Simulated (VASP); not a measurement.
AgAu:

```
Ag Au
1.0
     1.45759    0.84154    4.73064
    -1.45759    0.84154    4.73064
     0.00000   -1.68308    4.73064
Ag Au
1 1
Direct
  0.00000 0.00000 0.00000
  0.50000 0.50000 0.50000
```

The cell comes from a database or a generator and needn't be the stable form of this composition.

```yaml
Program: VASP 6.6.1
Task: relaxation of cell and atoms
Functional: PBE
Potentials_or_basis: VASP PAW PBE potentials, release 64 (Ag, Au)
Cutoff: 600 eV
k_mesh: 6 × 6 × 6
Occupations: gaussian, width 0.1 eV
Spin: no spin polarisation
```

At the start: pressure 3.6 GPa; volume 17.41 Å³/atom.

Where does the relaxation end?

Over 5 steps the energy falls by 7.4 meV/atom and the volume is 17.93 Å³/atom (+3.0 %); space group R-3m (No. 166, to 0.05 Å).

Step by step:
```csv
step,energy change (eV),largest force (eV/Å),pressure (GPa),volume (Å³)
1,0.0000,0.0000,3.57,34.82
2,-0.0046,0.0000,-2.68,36.81
3,-0.0121,0.0000,-0.11,35.90
4,-0.0131,0.0000,-0.09,35.90
5,-0.0148,0.0000,-0.06,35.87
```

Final structure:
```cif
data_structure
_symmetry_space_group_name_H-M 'P 1'
_symmetry_Int_Tables_number 1
_cell_length_a 4.9954
_cell_length_b 4.9954
_cell_length_c 4.9954
_cell_angle_alpha 34.602
_cell_angle_beta 34.602
_cell_angle_gamma 34.602
_cell_volume 35.87
loop_
_atom_site_label
_atom_site_type_symbol
_atom_site_fract_x
_atom_site_fract_y
_atom_site_fract_z
_atom_site_occupancy
Ag1 Ag 0.00000 0.00000 0.00000 1
Au1 Au 0.50000 0.50000 0.50000 1
```

Caveat: the k mesh is coarse (spacing up to 0.42 Å⁻¹), so the values aren't converged.

The PBE cell relaxation behind this (2 atoms in its input) took 61 s of wall time on one MPI rank of Intel Xeon 6975P-C (Granite Rapids). Command: `mpirun -np 1 vasp_std > vasp.out`. The host was shared with other jobs, which can slow a run.
